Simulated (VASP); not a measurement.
CsMg3: relaxation of cell and atoms with PBE

Crystal: CsMg3.

```xyz
4
Lattice="3.7526 0.0000 0.0000 0.0000 4.9008 0.0000 0.0000 0.0000 8.4345" Properties=species:S:1:pos:R:3 pbc="T T T"
Cs    1.8763    0.0000    1.1605
Mg    1.8763    2.4504    6.3178
Mg    0.0000    2.4504    3.7886
Mg    0.0000    0.0000    5.6021
```

The cell comes from a database or a generator and needn't be the stable form of this composition.

* Program: VASP 6.6.1
* Task: relaxation of cell and atoms
* Functional: PBE
* Potentials or basis: VASP PAW PBE potentials, release 64 (Cs_sv, Mg)
* Cutoff: 600 eV
* k mesh: 5 × 5 × 3
* Occupations: fermi-dirac, width 0.05 eV
* Spin: no spin polarisation
* Further INCAR settings: ALGO = Normal; EDIFF = 1e-07; IBRION = 2; EDIFFG = -0.02; NSW = 60; ISIF = 3

The relaxed volume is 37.89 Å³/atom, the relaxed cell is a = 3.642 Å, b = 5.113 Å, c = 8.140 Å, α = 90.00°, β = 90.00°, γ = 90.00° and the space group after relaxing (to 0.05 Å) is Pmm2 (No. 25). The energy gained by relaxing is 8.0 meV/atom, the ionic steps are 16 and the pressure after relaxing is 0.0 GPa. The largest force after relaxing is 0.004 eV/Å and the band gap on the k mesh is none (metal or under the smearing width).

Forces on the atoms (eV/Å):
```
Cs   0.000  0.000  0.002
Mg   0.000  0.000 -0.001
Mg   0.000  0.000  0.003
Mg   0.000  0.000 -0.004
```

The path:
```
step  energy change (eV)  largest force (eV/Å)  pressure (GPa)  volume (Å³)
   1              0.0000                0.0846           -0.08       155.12
   2             -0.0156                0.0556           -0.10       154.69
   3             -0.0271                0.0227           -0.10       153.85
   4             -0.0271                0.0226           -0.10       153.83
   5             -0.0278                0.0201           -0.03       153.07
   6             -0.0281                0.0172            0.05       152.21
   7             -0.0282                0.0193            0.07       151.99
   8             -0.0288                0.0180            0.06       151.98
   9             -0.0304                0.0218            0.05       151.91
  10             -0.0290                0.0570            0.04       151.71
  11             -0.0308                0.0318            0.05       151.87
  12             -0.0308                0.0361            0.04       151.85
  13             -0.0312                0.0362           -0.04       152.57
  14             -0.0312                0.0362           -0.05       152.58
  15             -0.0317                0.0266           -0.03       152.28
  16             -0.0321                0.0036            0.01       151.58
```

Final structure:
```cif
data_structure
_symmetry_space_group_name_H-M 'P 1'
_symmetry_Int_Tables_number 1
_cell_length_a 3.6421
_cell_length_b 5.1126
_cell_length_c 8.1403
_cell_angle_alpha 90.000
_cell_angle_beta 90.000
_cell_angle_gamma 90.000
_cell_volume 151.58
loop_
_atom_site_label
_atom_site_type_symbol
_atom_site_fract_x
_atom_site_fract_y
_atom_site_fract_z
_atom_site_occupancy
Cs1 Cs 0.50000 0.00000 0.13745 1
Mg1 Mg 0.50000 0.50000 0.75104 1
Mg2 Mg 0.00000 0.50000 0.44922 1
Mg3 Mg 0.00000 0.00000 0.66228 1
```

Levels at points of the mesh, in eV from the Fermi level:
| k point | band 6 | band 7 | band 8 | band 9 | band 10 | band 11 |
| --- | --- | --- | --- | --- | --- | --- |
| (0.00, 0.00, 0.00) | -2.11 | -1.08 | -0.11 | 0.55 | 1.77 | 1.96 |

It took 2.7 min on 1 thread of Intel(R) Xeon(R) 6975P-C (Granite Rapids), on a shared host, peak memory 0.31 GiB.

The run has no spin-orbit coupling, so splittings on Cs are missing.
